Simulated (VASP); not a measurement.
# EuSnO3 (Pm-3m) in VASP: a series of runs

The runs below take EuSnO3 through single point, with PBEsol+U.

Everything below comes from runs of VASP 6.6.1. Logs are shortened: lines on timing, memory, paths and dates and some standing lists are left out, and cuts for length are marked.

**1. The cell of the first run**

The structure is cubic, space group Pm-3m (No. 221). Conventional cell: a = 4.076 Å, b = 4.076 Å, c = 4.076 Å, α = 90.00°, β = 90.00°, γ = 90.00°. Eu (site symmetry m-3m) has 12 O at 2.88 Å and 8 Sn at 3.53 Å within 3.8 Å. Sn (site symmetry m-3m) has 6 O at 2.04 Å within 2.7 Å. O (site symmetry 4/mmm) has 2 Sn at 2.04 Å within 2.7 Å.

**2. Single point, PBEsol+U, collinear spin, ferromagnetic start**

Contents of INCAR:

```
PREC = Accurate
ENCUT = 520
EDIFF = 1E-6
ISMEAR = -1
SIGMA = 0.1
LREAL = False
LASPH = True
NELM = 150
ALGO = Normal
ISIF = 2
LWAVE = False
LCHARG = True
ISPIN = 2
MAGMOM = 7 0 0 0 0
LORBIT = 11
LMAXMIX = 6
LDAU = True
LDAUTYPE = 2
LDAUL = 3 -1 -1
LDAUU = 4.5 0 0
LDAUJ = 0 0 0
LDAUPRINT = 1
GGA = PS
LELF = True
LVHAR = True
NBANDS = 36
```

Contents of KPOINTS:

```
Automatic mesh
0
Gamma
  6 6 6
```

Contents of POSCAR:

```
EuSnO3
1.0
    4.0759956500      0.0000000000      0.0000000000
    0.0000000000      4.0759956500      0.0000000000
    0.0000000000      0.0000000000      4.0759956500
Eu Sn O
1 1 3
Direct
    0.0000000000      0.0000000000      0.0000000000
    0.5000000000      0.5000000000      0.5000000000
    0.5000000000      0.5000000000      0.0000000000
    0.5000000000      0.0000000000      0.5000000000
    0.0000000000      0.5000000000      0.5000000000
```

Potentials or basis: VASP PAW PBE potentials, release 64 (Eu, Sn_d, O).

The run is started by

```console
$ cat potpaw_PBE.64/Eu/POTCAR potpaw_PBE.64/Sn_d/POTCAR potpaw_PBE.64/O/POTCAR > POTCAR
$ mpirun -np 1 vasp_std > vasp.out
```

OUTCAR:

```text
PREC = Accurate
   ENCUT = 520
   EDIFF = 1E-6
   ISMEAR = -1
   LREAL = False
   LASPH = True
   NELM = 150
   ISIF = 2
   ISPIN = 2
   LORBIT = 11
   GGA = PS

 ion  position               nearest neighbor table
   1  0.000  0.000  0.000-   2 3.53   2 3.53   2 3.53   2 3.53   2 3.53   2 3.53   2 3.53   2 3.53

   2  0.500  0.500  0.500-   3 2.04   4 2.04   5 2.04   3 2.04   4 2.04   5 2.04   1 3.53   1 3.53
                             1 3.53   1 3.53   1 3.53   1 3.53   1 3.53   1 3.53
   3  0.500  0.500  0.000-   2 2.04   2 2.04
   4  0.500  0.000  0.500-   2 2.04   2 2.04
   5  0.000  0.500  0.500-   2 2.04   2 2.04

  LATTYP: Found a simple cubic cell.
 ALAT       =     4.0759956500

  Lattice vectors:

 A1 = (   4.0759956500,   0.0000000000,   0.0000000000)
 A2 = (   0.0000000000,   4.0759956500,   0.0000000000)
 A3 = (   0.0000000000,   0.0000000000,   4.0759956500)

Analysis of symmetry for initial positions (statically):
=====================================================================
 Subroutine PRICEL returns:
 Original cell was already a primitive cell.

 Routine SETGRP: Setting up the symmetry group for a
 simple cubic supercell.

 Subroutine GETGRP returns: Found 48 space group operations
[... 9 lines left out ...]

 Routine SETGRP: Setting up the symmetry group for a
 simple cubic supercell.

 Subroutine GETGRP returns: Found 48 space group operations
 (whereof 48 operations were pure point group operations)
 out of a pool of 48 trial point group operations.

The dynamic configuration has the point symmetry O_h .

Analysis of structural, dynamic, and magnetic symmetry:
=====================================================================
 Subroutine PRICEL returns:
 Original cell was already a primitive cell.

 Routine SETGRP: Setting up the symmetry group for a
 simple cubic supercell.

 Subroutine GETGRP returns: Found 48 space group operations
 (whereof 48 operations were pure point group operations)
 out of a pool of 48 trial point group operations.

The overall configuration has the point symmetry O_h .

 Subroutine INISYM returns: Found 48 space group operations
[... 5 lines left out ...]
                                     Primitive cell

  volume of cell :      67.7175

  direct lattice vectors                    reciprocal lattice vectors
     4.075995650  0.000000000  0.000000000     0.245338829  0.000000000  0.000000000
     0.000000000  4.075995650  0.000000000     0.000000000  0.245338829  0.000000000
     0.000000000  0.000000000  4.075995650     0.000000000  0.000000000  0.245338829

  length of vectors
     4.075995650  4.075995650  4.075995650     0.245338829  0.245338829  0.245338829

  position of ions in fractional coordinates (direct lattice)
     0.000000000  0.000000000  0.000000000
     0.500000000  0.500000000  0.500000000
     0.500000000  0.500000000  0.000000000
[... 127 lines left out ...]
  0.0000 -0.0000  0.0000  0.9736 -0.0000  0.0000 -0.0000
 -0.0000 -0.0000  0.0000 -0.0000  0.9745  0.0000  0.0007
 -0.0000  0.0000 -0.0000  0.0000  0.0000  0.9750  0.0000
  0.0000  0.0000  0.0000 -0.0000  0.0007  0.0000  0.9742

spin component  2

  0.0016 -0.0000 -0.0011  0.0000  0.0000  0.0000 -0.0000
 -0.0000  0.0007  0.0000 -0.0000 -0.0000 -0.0000 -0.0000
 -0.0011  0.0000  0.0022  0.0000 -0.0000  0.0000 -0.0000
  0.0000 -0.0000  0.0000  0.0008  0.0000  0.0000  0.0000
  0.0000 -0.0000 -0.0000  0.0000  0.0022 -0.0000  0.0011
  0.0000 -0.0000  0.0000  0.0000 -0.0000  0.0030 -0.0000
 -0.0000 -0.0000 -0.0000  0.0000  0.0011 -0.0000  0.0016

 occupancies and eigenvectors

  o =  0.0007  v =  0.0000  0.0000  0.0000  0.0000  0.0000  0.0000  0.0000  0.0000  1.0000  0.0000  0.0000  0.0000 -0.0000 -0.0000      0.0000  0.0000  0.0000  0.0000  0.0000  0.0000  0.0000  0.0000  0.0000  0.0000  0.0000  0.0000  0.0000  0.0000
  o =  0.0008  v =  0.0000  0.0000  0.0000  0.0000  0.0000  0.0000  0.0000 -0.0002 -0.0000 -0.0001  1.0000  0.0002 -0.0000 -0.0002      0.0000  0.0000  0.0000  0.0000  0.0000  0.0000  0.0000  0.0000  0.0000  0.0000  0.0000  0.0000  0.0000  0.0000
  o =  0.0008  v =  0.0000  0.0000  0.0000  0.0000  0.0000  0.0000  0.0000  0.0001  0.0000  0.0001  0.0003 -0.6124  0.0000  0.7906      0.0000  0.0000  0.0000  0.0000  0.0000  0.0000  0.0000  0.0000  0.0000  0.0000  0.0000  0.0000  0.0000  0.0000
  o =  0.0008  v =  0.0000  0.0000  0.0000  0.0000  0.0000  0.0000  0.0000 -0.7906  0.0000 -0.6124 -0.0002 -0.0001  0.0000  0.0001      0.0000  0.0000  0.0000  0.0000  0.0000  0.0000  0.0000  0.0000  0.0000  0.0000  0.0000  0.0000  0.0000  0.0000
  o =  0.0030  v =  0.0000  0.0000  0.0000  0.0000  0.0000  0.0000  0.0000  0.0001  0.0000 -0.0001  0.0000 -0.0001  1.0000 -0.0001      0.0000  0.0000  0.0000  0.0000  0.0000  0.0000  0.0000  0.0000  0.0000  0.0000  0.0000  0.0000  0.0000  0.0000
  o =  0.0030  v =  0.0000  0.0000  0.0000  0.0000  0.0000  0.0000  0.0000  0.0010  0.0000 -0.0013 -0.0000 -0.7906 -0.0001 -0.6124      0.0000  0.0000  0.0000  0.0000  0.0000  0.0000  0.0000  0.0000  0.0000  0.0000  0.0000  0.0000  0.0000  0.0000
  o =  0.0030  v =  0.0000  0.0000  0.0000  0.0000  0.0000  0.0000  0.0000 -0.6124  0.0000  0.7906  0.0000 -0.0013  0.0001 -0.0010      0.0000  0.0000  0.0000  0.0000  0.0000  0.0000  0.0000  0.0000  0.0000  0.0000  0.0000  0.0000  0.0000  0.0000
  o =  0.9734  v =  0.0000 -1.0000  0.0000 -0.0000  0.0000  0.0000 -0.0000  0.0000  0.0000  0.0000  0.0000  0.0000  0.0000  0.0000      0.0000  0.0000  0.0000  0.0000  0.0000  0.0000  0.0000  0.0000  0.0000  0.0000  0.0000  0.0000  0.0000  0.0000
  o =  0.9736  v = -0.7906 -0.0000 -0.6124  0.0000 -0.0000 -0.0000  0.0000  0.0000  0.0000  0.0000  0.0000  0.0000  0.0000  0.0000      0.0000  0.0000  0.0000  0.0000  0.0000  0.0000  0.0000  0.0000  0.0000  0.0000  0.0000  0.0000  0.0000  0.0000
  o =  0.9736  v =  0.0000 -0.0000  0.0000 -0.0427 -0.6118 -0.0000  0.7898  0.0000  0.0000  0.0000  0.0000  0.0000  0.0000  0.0000      0.0000  0.0000  0.0000  0.0000  0.0000  0.0000  0.0000  0.0000  0.0000  0.0000  0.0000  0.0000  0.0000  0.0000
  o =  0.9736  v =  0.0000  0.0000 -0.0000 -0.9991  0.0262  0.0000 -0.0338  0.0000  0.0000  0.0000  0.0000  0.0000  0.0000  0.0000      0.0000  0.0000  0.0000  0.0000  0.0000  0.0000  0.0000  0.0000  0.0000  0.0000  0.0000  0.0000  0.0000  0.0000
  o =  0.9750  v =  0.6124 -0.0000 -0.7906  0.0000 -0.0000 -0.0000  0.0000  0.0000  0.0000  0.0000  0.0000  0.0000  0.0000  0.0000      0.0000  0.0000  0.0000  0.0000  0.0000  0.0000  0.0000  0.0000  0.0000  0.0000  0.0000  0.0000  0.0000  0.0000
  o =  0.9750  v =  0.0000 -0.0000 -0.0000  0.0000  0.7899  0.0404  0.6119  0.0000  0.0000  0.0000  0.0000  0.0000  0.0000  0.0000      0.0000  0.0000  0.0000  0.0000  0.0000  0.0000  0.0000  0.0000  0.0000  0.0000  0.0000  0.0000  0.0000  0.0000
  o =  0.9750  v =  0.0000 -0.0000  0.0000 -0.0000  0.0319 -0.9992  0.0247  0.0000  0.0000  0.0000  0.0000  0.0000  0.0000  0.0000      0.0000  0.0000  0.0000  0.0000  0.0000  0.0000  0.0000  0.0000  0.0000  0.0000  0.0000  0.0000  0.0000  0.0000

 number of electron      48.9999984 magnetization       6.9514218

 Free energy of the ion-electron system (eV)
  ---------------------------------------------------
  ext. energy  EPLUGINS =         0.00000000
  ---------------------------------------------------
  free energy    TOTEN  =       -42.08333117 eV

  energy without entropy =      -42.05157365  energy(sigma->0) =      -42.06745241

 E-fermi :   6.4669     XC(G=0): -11.5221

 val. band max:        6.3825685495   @ k =   0.1667   0.0000   0.0000
 cond. band min:       7.0294329014   @ k =   0.1667   0.1667   0.0000
 fundamental gap:      0.6468643519
 Fermi energy:         6.4669066792

 spin component 1

 k-point     1 :       0.0000    0.0000    0.0000
  band No.  band energies     occupation
      1     -33.8037      1.00000
      2     -16.3492      1.00000
      3     -16.3492      1.00000
      4     -15.3724      1.00000
      5     -15.3724      1.00000
      6     -15.3724      1.00000
[... 769 lines left out ...]
     35      13.7608      0.00000
     36      14.4508      0.00000
 Fermi energy:         6.4669066792

 spin component 2

 k-point     1 :       0.0000    0.0000    0.0000
  band No.  band energies     occupation
      1     -30.6928      1.00000
      2     -16.3533      1.00000
      3     -16.3533      1.00000
      4     -15.3713      1.00000
      5     -15.3713      1.00000
      6     -15.3713      1.00000
[... 769 lines left out ...]
     35      15.0416      0.00000
     36      15.0416      0.00000

------------------------ aborting loop because EDIFF is reached ----------------------------------------

  FORCE on cell =-STRESS in cart. coord.  units (eV):
  Direction    XX          YY          ZZ          XY          YZ          ZX
  --------------------------------------------------------------------------------------
  -------------------------------------------------------------------------------------
  Total       -0.3545525     -0.3545525     -0.3545525     -0.0000000     -0.0000000     -0.0000000
  in kB       -8.3886093     -8.3886093     -8.3886093     -0.0000000     -0.0000000     -0.0000000
  external PRESSURE =      -8.3886093 kB  Pullay stress =       0.0000000 kB

 VOLUME and BASIS-vectors are now :
 -----------------------------------------------------------------------------
  energy-cutoff  :      520.00
  volume of cell :       67.72
      direct lattice vectors                 reciprocal lattice vectors
     4.075995650  0.000000000  0.000000000     0.245338829  0.000000000  0.000000000
     0.000000000  4.075995650  0.000000000     0.000000000  0.245338829  0.000000000
     0.000000000  0.000000000  4.075995650     0.000000000  0.000000000  0.245338829

 POSITION                                       TOTAL-FORCE (eV/Angst)
 -----------------------------------------------------------------------------------
      0.00000      0.00000      0.00000         0.000000      0.000000      0.000000
      2.03800      2.03800      2.03800         0.000000      0.000000      0.000000
      2.03800      2.03800      0.00000         0.000000      0.000000      0.000000
      2.03800      0.00000      2.03800         0.000000      0.000000      0.000000
      0.00000      2.03800      2.03800         0.000000      0.000000      0.000000
 -----------------------------------------------------------------------------------
    total drift:                                0.000000      0.000000     -0.000000

  FREE ENERGIE OF THE ION-ELECTRON SYSTEM (eV)
  ---------------------------------------------------
  free  energy   TOTEN  =       -42.0833311698 eV

  energy  without entropy=      -42.0515736544  energy(sigma->0) =      -42.06745241

 total charge

# of ion       s       p       d       f       tot
--------------------------------------------------
    1        2.011   5.747   0.190   6.824  14.773
    2        0.898   1.140  10.433   0.000  12.472
    3        1.555   3.465   0.000   0.000   5.020
    4        1.555   3.465   0.000   0.000   5.020
    5        1.555   3.465   0.000   0.000   5.020
--------------------------------------------------
tot          7.574  17.281  10.624   6.824  42.303

 magnetization (x)

# of ion       s       p       d       f       tot
--------------------------------------------------
    1       -0.015  -0.109   0.029   6.801   6.706
    2        0.000   0.001   0.001   0.000   0.003
    3        0.000  -0.017   0.000   0.000  -0.016
    4        0.000  -0.017   0.000   0.000  -0.016
    5        0.000  -0.017   0.000   0.000  -0.016
--------------------------------------------------
tot         -0.014  -0.158   0.030   6.801   6.659
```

Wall time 2.6 min (1 thread of AMD EPYC 9755, shared host); peak memory 0.22 GiB.

What came out:

| Quantity | Value |
| --- | --- |
| Free energy | -42.0833 eV |
| Pressure | -0.8 GPa |
| Net moment | 6.95 μB per cell |
| Site moments | Eu +6.71; Sn +0.00; O -0.02 μB |
| Valence electrons inside the program's atomic spheres | Eu 14.77; Sn 12.47; O 5.02 |

Levels at points of the mesh, in eV from the Fermi level:
Spin up:
```csv
k point,band 25,band 26,band 27,band 28,band 29,band 30,band 31,band 32
"(0.00, 0.00, 0.00)",-0.47,-0.47,-0.36,-0.36,-0.36,2.06,2.06,2.96
"(0.50, 0.00, 0.00)",-0.52,-0.52,-0.42,-0.42,2.92,3.73,3.83,4.34
"(0.50, 0.50, 0.00)",-0.53,-0.51,-0.50,-0.50,4.01,4.55,5.61,5.61
"(0.50, 0.50, 0.50)",-0.52,-0.38,-0.38,-0.38,2.59,2.59,2.59,5.84
```
Spin down:
```
           k point  band 18  band 19  band 20  band 21  band 22  band 23  band 24  band 25
(0.00, 0.00, 0.00)    -3.46    -3.16    -3.16    -3.16    -1.10     2.75     2.75     3.49
(0.50, 0.00, 0.00)    -3.62    -3.62    -3.57    -3.57     2.93     4.40     4.52     5.29
(0.50, 0.50, 0.00)    -4.00    -4.00    -3.03    -2.45     4.60     5.40     5.95     6.20
(0.50, 0.50, 0.50)    -3.02    -2.38    -2.38    -2.38     3.06     3.06     3.06     6.53
```

Eigenvalues of the final occupation matrices:
```tsv
site	spin	trace	eigenvalues
site 1 f	1	6.82	0.97 0.97 0.97 0.97 0.97 0.98 0.98
site 1 f	2	0.01	0.00 0.00 0.00 0.00 0.00 0.00 0.00
```

Caveat: the PAW data sets were made with another functional, which shifts forces and pressure a little; spin-orbit coupling is left out, which moves the levels of the heavy elements; a cell with one magnetic atom can't hold antiferromagnetic order, which such compounds often take. The state reached can hang on the start; a lower one may exist.

[end of part 1 of 2]
